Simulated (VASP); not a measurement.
# YP2Pd2 (I4/mmm) in VASP: further runs, part 2 of 2

VASP 6.6.1. The steps go on from the part before.

## 4. Single point, PBEsol

This run uses another cell than the first one, of 16.03 Å³/atom.

INCAR reads:

```
PREC     = Accurate       # precision mode
ENCUT    = 500            # plane-wave cutoff, eV
EDIFF    = 1E-6           # SCF threshold, eV
ISMEAR   = 0              # smearing method
SIGMA    = 0.1            # smearing width, eV
LREAL    = F              # projectors in reciprocal space
LASPH    = T              # aspherical terms in the spheres
NELM     = 120            # most SCF steps
ALGO     = Normal         # electronic algorithm
ISIF     = 2              # what is computed and relaxed
LWAVE    = F              # write WAVECAR
LCHARG   = T              # write CHGCAR
GGA      = PS             # functional
LELF     = T              # ELF
LVHAR    = T            
NBANDS   = 28             # bands
GGA_COMPAT= F
```

KPOINTS reads:

```
regular mesh
0
Gamma
  12 12 12
```

POSCAR reads:

```
YP2Pd2
1.0
   -2.0211677316      2.0211677316      4.9052358879
    2.0211677316     -2.0211677316      4.9052358879
    2.0211677316      2.0211677316     -4.9052358879
Y P Pd
1 2 2
Direct
    0.0000000000      0.0000000000      0.0000000000
    0.3883879609      0.3883879609      0.0000000000
    0.6116120391      0.6116120391      0.0000000000
    0.7500000000      0.2500000000      0.5000000000
    0.2500000000      0.7500000000      0.5000000000
```

Potentials or basis: VASP PAW PBE potentials, release 64 (Y_sv, P, Pd).

The run is started by

```bash
$ cat potpaw_PBE.64/Y_sv/POTCAR potpaw_PBE.64/P/POTCAR potpaw_PBE.64/Pd/POTCAR > POTCAR
$ mpirun -np 1 vasp_std > vasp.out
```

OUTCAR:

```text
PREC = Accurate
   ENCUT = 500
   EDIFF = 1E-6
   ISMEAR = 0
   LREAL = F
   LASPH = T
   NELM = 120
   ISIF = 2
   GGA = PS

 ion  position               nearest neighbor table
   1  0.000  0.000  0.000-   3 3.06   3 3.06   3 3.06   2 3.06   3 3.06   2 3.06   2 3.06   2 3.06
                             5 3.18   4 3.18   5 3.18   4 3.18   4 3.18   4 3.18   5 3.18   5 3.18
   2  0.388  0.388  0.000-   3 2.19   4 2.43   5 2.43   5 2.43   4 2.43   1 3.06   1 3.06   1 3.06
                             1 3.06
   3  0.612  0.612  0.000-   2 2.19   4 2.43   5 2.43   4 2.43   5 2.43   1 3.06   1 3.06   1 3.06
                             1 3.06
   4  0.750  0.250  0.500-   2 2.43   3 2.43   2 2.43   3 2.43   5 2.86   5 2.86   5 2.86   5 2.86
                             1 3.18   1 3.18   1 3.18   1 3.18
   5  0.250  0.750  0.500-   2 2.43   3 2.43   2 2.43   3 2.43   4 2.86   4 2.86   4 2.86   4 2.86
                             1 3.18   1 3.18   1 3.18   1 3.18

  LATTYP: Found a body centered tetragonal cell.
 ALAT       =     4.0423354632
 C/A-ratio  =     2.4269316253

  Lattice vectors:

 A1 = (  -2.0211677316,   2.0211677316,   4.9052358879)
 A2 = (   2.0211677316,  -2.0211677316,   4.9052358879)
 A3 = (   2.0211677316,   2.0211677316,  -4.9052358879)

Analysis of symmetry for initial positions (statically):
=====================================================================
 Subroutine PRICEL returns:
 Original cell was already a primitive cell.

 Routine SETGRP: Setting up the symmetry group for a
 body centered tetragonal supercell.

 Subroutine GETGRP returns: Found 16 space group operations
 (whereof 16 operations were pure point group operations)
 out of a pool of 16 trial point group operations.

The static configuration has the point symmetry D_4h.

Analysis of symmetry for dynamics (positions and initial velocities):
=====================================================================
 Subroutine PRICEL returns:
 Original cell was already a primitive cell.

 Routine SETGRP: Setting up the symmetry group for a
[... 129 lines left out ...]
   IALGO  =     38    algorithm
   IMIX   =      4    mixing-type and parameters
     AMIX     =   0.40;   BMIX     =  1.00
     AMIX_MAG =   1.60;   BMIX_MAG =  1.00
  volume/ion in A,a.u.               =      16.03       108.18
  Fermi-wavevector in a.u.,A,eV,Ry     =   1.309266  2.474154 23.322803  1.714178
  Thomas-Fermi vector in A             =   2.439877
   LORBIT       =      0    0 simple, 1 ext, 2 COOP (PROOUT), +10 PAW based schemes
   GGA     = PS    functional components
   LHFCALC =     F    Hartree Fock is set to
   AEXX    =    0.0000 exact exchange contribution
   IVDW    =     0    specifies the selected vdW correction
   LEPSILON=     F    determine dielectric tensor
   LRPA    =     F    only Hartree local field effects (RPA)
 non-spin polarized calculation
 Gauss-broadening in eV      SIGMA  =   0.10
  energy-cutoff  :      500.00
  volume of cell :       80.15
 maximum number of plane-waves:      2069
 NGX is ok and might be reduce to    42
   NGX = 21   NGY = 21   NGZ = 21

 number of electron      41.0000005 magnetization

 Free energy of the ion-electron system (eV)
  ---------------------------------------------------
  ext. energy  EPLUGINS =         0.00000000
  ---------------------------------------------------
  free energy    TOTEN  =       -35.41523272 eV

  energy without entropy =      -35.40834448  energy(sigma->0) =      -35.41178860

 E-fermi :   9.3687     XC(G=0): -12.0485

 val. band max:        9.3637033322   @ k =  -0.4167  -0.4167   0.1667
 cond. band min:       9.3793078111   @ k =  -0.4167   0.5000   0.2500
 fundamental gap:      0.0156044789
 Fermi energy:         9.3687376851

 k-point     1 :       0.0000    0.0000    0.0000
  band No.  band energies     occupation
      1     -33.5926      2.00000
      2     -13.6394      2.00000
      3     -13.6203      2.00000
      4     -13.6203      2.00000
      5      -4.6894      2.00000
      6      -1.2014      2.00000
[... 733 lines left out ...]
     27      13.4901      0.00000
     28      14.1031      0.00000

 [... further k-points ...]
[... 5 lines left out ...]
  --------------------------------------------------------------------------------------
  -------------------------------------------------------------------------------------
  Total        0.0483056      0.0483056      0.0292247      0.0000000      0.0000000      0.0000000
  in kB        0.9655686      0.9655686      0.5841659      0.0000000      0.0000000      0.0000000
  external PRESSURE =       0.8384344 kB  Pullay stress =       0.0000000 kB

 VOLUME and BASIS-vectors are now :
 -----------------------------------------------------------------------------
  energy-cutoff  :      500.00
  volume of cell :       80.15
      direct lattice vectors                 reciprocal lattice vectors
    -2.021167732  2.021167732  4.905235888     0.000000000  0.247381745  0.101931897
     2.021167732 -2.021167732  4.905235888     0.247381745  0.000000000  0.101931897
     2.021167732  2.021167732 -4.905235888     0.247381745  0.247381745  0.000000000

 POSITION                                       TOTAL-FORCE (eV/Angst)
 -----------------------------------------------------------------------------------
      0.00000      0.00000      0.00000        -0.000000     -0.000000     -0.000000
      0.00000      0.00000      3.81027         0.000000      0.000000      0.019005
      0.00000      0.00000      6.00020         0.000000      0.000000     -0.019005
      0.00000      2.02117      2.45262        -0.000000     -0.000000     -0.000000
      2.02117      0.00000      2.45262        -0.000000     -0.000000     -0.000000
 -----------------------------------------------------------------------------------
    total drift:                               -0.000000     -0.000000      0.000000

  FREE ENERGIE OF THE ION-ELECTRON SYSTEM (eV)
  ---------------------------------------------------
  free  energy   TOTEN  =       -35.4152327236 eV

  energy  without entropy=      -35.4083444758  energy(sigma->0) =      -35.41178860
```

stdout:

```text
POSCAR found type information on POSCAR Y P Pd
 POSCAR found :  3 types and       5 ions
 scaLAPACK will be used
 -----------------------------------------------------------------------------
|                                                                             |
|                                                                             |
|     You enforced a specific xc type in the INCAR file but a different       |
|     I HOPE YOU KNOW WHAT YOU ARE DOING!                                     |
|                                                                             |
 -----------------------------------------------------------------------------

 LDA part: xc-table for (Slater+PW92), standard interpolation
 POSCAR, INCAR and KPOINTS ok, starting setup
 FFT: planning ... GRIDC
 FFT: planning ... GRID_SOFT
 FFT: planning ... GRID
 WAVECAR not read
 entering main loop
```

It took 7.8 min on 1 thread of Intel Xeon Platinum 8259CL at 2.50GHz (Skylake/Cascade Lake), shared host; peak memory 0.54 GiB.

Results:

| Item | Value |
| --- | --- |
| Free energy | -35.4152 eV |
| Pressure | 0.1 GPa |
| Largest force | 0.019 eV/Å |
| Band gap on the k mesh | zero (an odd number of electrons rules out a gap without spin polarisation) |

Forces in eV/Å, atoms in the order of the input:
```
Y    0.000  0.000  0.000
P    0.000  0.000  0.019
P    0.000  0.000 -0.019
Pd   0.000  0.000  0.000
Pd   0.000  0.000  0.000
```

Caveat: the PAW data sets were made with another functional, which shifts forces and pressure a little.

## 5. Single point, PBEsol (16.51 Å³/atom)

This run uses another cell than the first one, of 16.51 Å³/atom.

INCAR reads:

```
SYSTEM = YP2Pd2
ALGO     = Normal         ! electronic algorithm
EDIFF    = 1E-6           ! SCF threshold, eV
ENCUT    = 500            ! plane-wave cutoff, eV
GGA      = PS             ! functional
GGA_COMPAT= .False.      
ISIF     = 2              ! what is computed and relaxed
ISMEAR   = 0              ! smearing method
LASPH    = .True.         ! aspherical terms in the spheres
LCHARG   = .False.        ! write CHGCAR
LREAL    = .False.        ! projectors in reciprocal space
LWAVE    = .False.        ! write WAVECAR
NBANDS   = 28             ! bands
NELM     = 120            ! most SCF steps
PREC     = Accurate       ! precision mode
SIGMA    = 0.1            ! smearing width, eV
```

KPOINTS reads:

```
k-points
0
Gamma
  12 12 12
  0 0 0
```

POSCAR reads:

```
YP2Pd2
1.0
   -2.0456133235      2.0456133235      4.9323597646
    2.0456133235     -2.0456133235      4.9323597646
    2.0456133235      2.0456133235     -4.9323597646
Y P Pd
1 2 2
Direct
    0.0000000000      0.0000000000      0.0000000000
    0.3876631930      0.3876631930      0.0000000000
    0.6123368070      0.6123368070      0.0000000000
    0.7500000000      0.2500000000      0.5000000000
    0.2500000000      0.7500000000      0.5000000000
```

Potentials or basis: VASP PAW PBE potentials, release 64 (Y_sv, P, Pd).

The run is started by

```bash
$ cat potpaw_PBE.64/Y_sv/POTCAR potpaw_PBE.64/P/POTCAR potpaw_PBE.64/Pd/POTCAR > POTCAR
$ mpirun -np 1 vasp_std > vasp.out
```

OUTCAR:

```text
SYSTEM = YP2Pd2
   EDIFF = 1E-6
   ENCUT = 500
   GGA = PS
   ISIF = 2
   ISMEAR = 0
   LASPH = .True.
   LREAL = .False.
   NELM = 120
   PREC = Accurate

 ion  position               nearest neighbor table
   1  0.000  0.000  0.000-   3 3.10   3 3.10   3 3.10   2 3.10   3 3.10   2 3.10   2 3.10   2 3.10
                             5 3.20   5 3.20   4 3.20   4 3.20   4 3.20   5 3.20   5 3.20   4 3.20
   2  0.388  0.388  0.000-   3 2.22   4 2.46   5 2.46   5 2.46   4 2.46   1 3.10   1 3.10   1 3.10
                             1 3.10
[... 955 lines left out ...]
  --------------------------------------------------------------------------------------
  -------------------------------------------------------------------------------------
  Total       -2.0734961     -2.0734961     -2.0784951      0.0000000      0.0000000      0.0000000
  in kB      -40.2394445    -40.2394445    -40.3364576      0.0000000      0.0000000      0.0000000
  external PRESSURE =     -40.2717822 kB  Pullay stress =       0.0000000 kB

 VOLUME and BASIS-vectors are now :
 -----------------------------------------------------------------------------
  energy-cutoff  :      500.00
  volume of cell :       82.56
      direct lattice vectors                 reciprocal lattice vectors
    -2.045613324  2.045613324  4.932359765     0.000000000  0.244425471  0.101371356
     2.045613324 -2.045613324  4.932359765     0.244425471  0.000000000  0.101371356
     2.045613324  2.045613324 -4.932359765     0.244425471  0.244425471  0.000000000

 POSITION                                       TOTAL-FORCE (eV/Angst)
 -----------------------------------------------------------------------------------
      0.00000      0.00000      0.00000        -0.000000     -0.000000      0.000000
      0.00000      0.00000      3.82419        -0.000000     -0.000000      0.010796
      0.00000      0.00000      6.04053         0.000000      0.000000     -0.010796
     -0.00000      2.04561      2.46618        -0.000000     -0.000000      0.000000
      2.04561     -0.00000      2.46618        -0.000000     -0.000000     -0.000000
 -----------------------------------------------------------------------------------
    total drift:                               -0.000000     -0.000000      0.000000

  FREE ENERGIE OF THE ION-ELECTRON SYSTEM (eV)
  ---------------------------------------------------
  free  energy   TOTEN  =       -35.3852620199 eV

  energy  without entropy=      -35.3778606526  energy(sigma->0) =      -35.38156134
```

OSZICAR:

```text
N       E                     dE             d eps       ncg     rms          rms(c)
DAV:   1     0.211487257031E+03    0.21149E+03   -0.19663E+04  9128   0.135E+03
DAV:   2    -0.252548522981E+02   -0.23674E+03   -0.22878E+03  9828   0.302E+02
DAV:   3    -0.366152446685E+02   -0.11360E+02   -0.11201E+02 13168   0.566E+01
DAV:   4    -0.368901425340E+02   -0.27490E+00   -0.27412E+00 13268   0.790E+00
DAV:   5    -0.368934531777E+02   -0.33106E-02   -0.33099E-02 11968   0.824E-01    0.294E+01
DAV:   6    -0.356713641490E+02    0.12221E+01   -0.48028E+00 11324   0.157E+01    0.183E+01
DAV:   7    -0.355495335895E+02    0.12183E+00   -0.23484E+00 11824   0.106E+01    0.104E+01
DAV:   8    -0.353887896578E+02    0.16074E+00   -0.78077E-01 10708   0.634E+00    0.228E+00
DAV:   9    -0.353859471253E+02    0.28425E-02   -0.53892E-02 10900   0.125E+00    0.642E-01
DAV:  10    -0.353852828671E+02    0.66426E-03   -0.63306E-03 10960   0.569E-01    0.271E-01
DAV:  11    -0.353852653275E+02    0.17540E-04   -0.45522E-04 11428   0.175E-01    0.354E-02
DAV:  12    -0.353852631311E+02    0.21965E-05   -0.21429E-05 12032   0.297E-02    0.211E-02
DAV:  13    -0.353852619025E+02    0.12286E-05   -0.44394E-06 10532   0.114E-02    0.537E-03
DAV:  14    -0.353852620199E+02   -0.11738E-06   -0.33150E-07  5736   0.312E-03
   1 F= -.35385262E+02 E0= -.35381561E+02  d E =-.740137E-02
```

stdout:

```text
POSCAR found type information on POSCAR Y P Pd
 POSCAR found :  3 types and       5 ions
 scaLAPACK will be used
 -----------------------------------------------------------------------------
|                                                                             |
|                                                                             |
|     You enforced a specific xc type in the INCAR file but a different       |
|     I HOPE YOU KNOW WHAT YOU ARE DOING!                                     |
|                                                                             |
 -----------------------------------------------------------------------------

 LDA part: xc-table for (Slater+PW92), standard interpolation
 POSCAR, INCAR and KPOINTS ok, starting setup
 FFT: planning ... GRIDC
 FFT: planning ... GRID_SOFT
 FFT: planning ... GRID
 WAVECAR not read
 entering main loop
```

Run time: 7.7 min. Hardware: 1 thread of Intel Xeon Platinum 8259CL at 2.50GHz (Skylake/Cascade Lake), shared host; peak memory 0.55 GiB.

Results:

```
Free energy            : -35.3853 eV
Pressure               : -4.0 GPa
Largest force          : 0.011 eV/Å
Band gap on the k mesh : zero (an odd number of electrons rules out a gap without spin polarisation)
```

Forces in eV/Å, atoms in the order of the input:
```
Y    0.000  0.000  0.000
P    0.000  0.000  0.011
P    0.000  0.000 -0.011
Pd   0.000  0.000  0.000
Pd   0.000  0.000  0.000
```

Caveat: the cell stands under tension; the PAW data sets were made with another functional, which shifts forces and pressure a little.

## 6. The runs side by side

```tsv
cell	gap on the mesh (eV)	pressure (GPa)	largest force (eV/Å)
a = 5.591 Å, angles 138.7, 138.7, 59.8°, 5 atoms, atomic positions A	none	10.8	0.03
a = 5.635 Å, angles 138.5, 138.5, 60.1°, 5 atoms, atomic positions B	none	5.0	0.02
a = 5.677 Å, angles 138.3, 138.3, 60.5°, 5 atoms, atomic positions C	none	0.1	0.02
a = 5.718 Å, angles 138.1, 138.1, 60.8°, 5 atoms, atomic positions D	none	-4.0	0.01
```

Alike in all rows: task single point; level PBEsol; potentials or basis VASP PAW PBE potentials, release 64 (Y_sv, P, Pd); no spin polarisation; k mesh 12 × 12 × 12; cutoff (eV) 500; smearing gaussian 0.1 eV.

Caveats: the PAW data sets were made with another functional, which shifts forces and pressure a little; the cell stands under pressure (at least some runs); the cell stands under tension (at least some runs).

Total energies depend on the potentials used, so only differences within one code and one set of settings carry meaning.
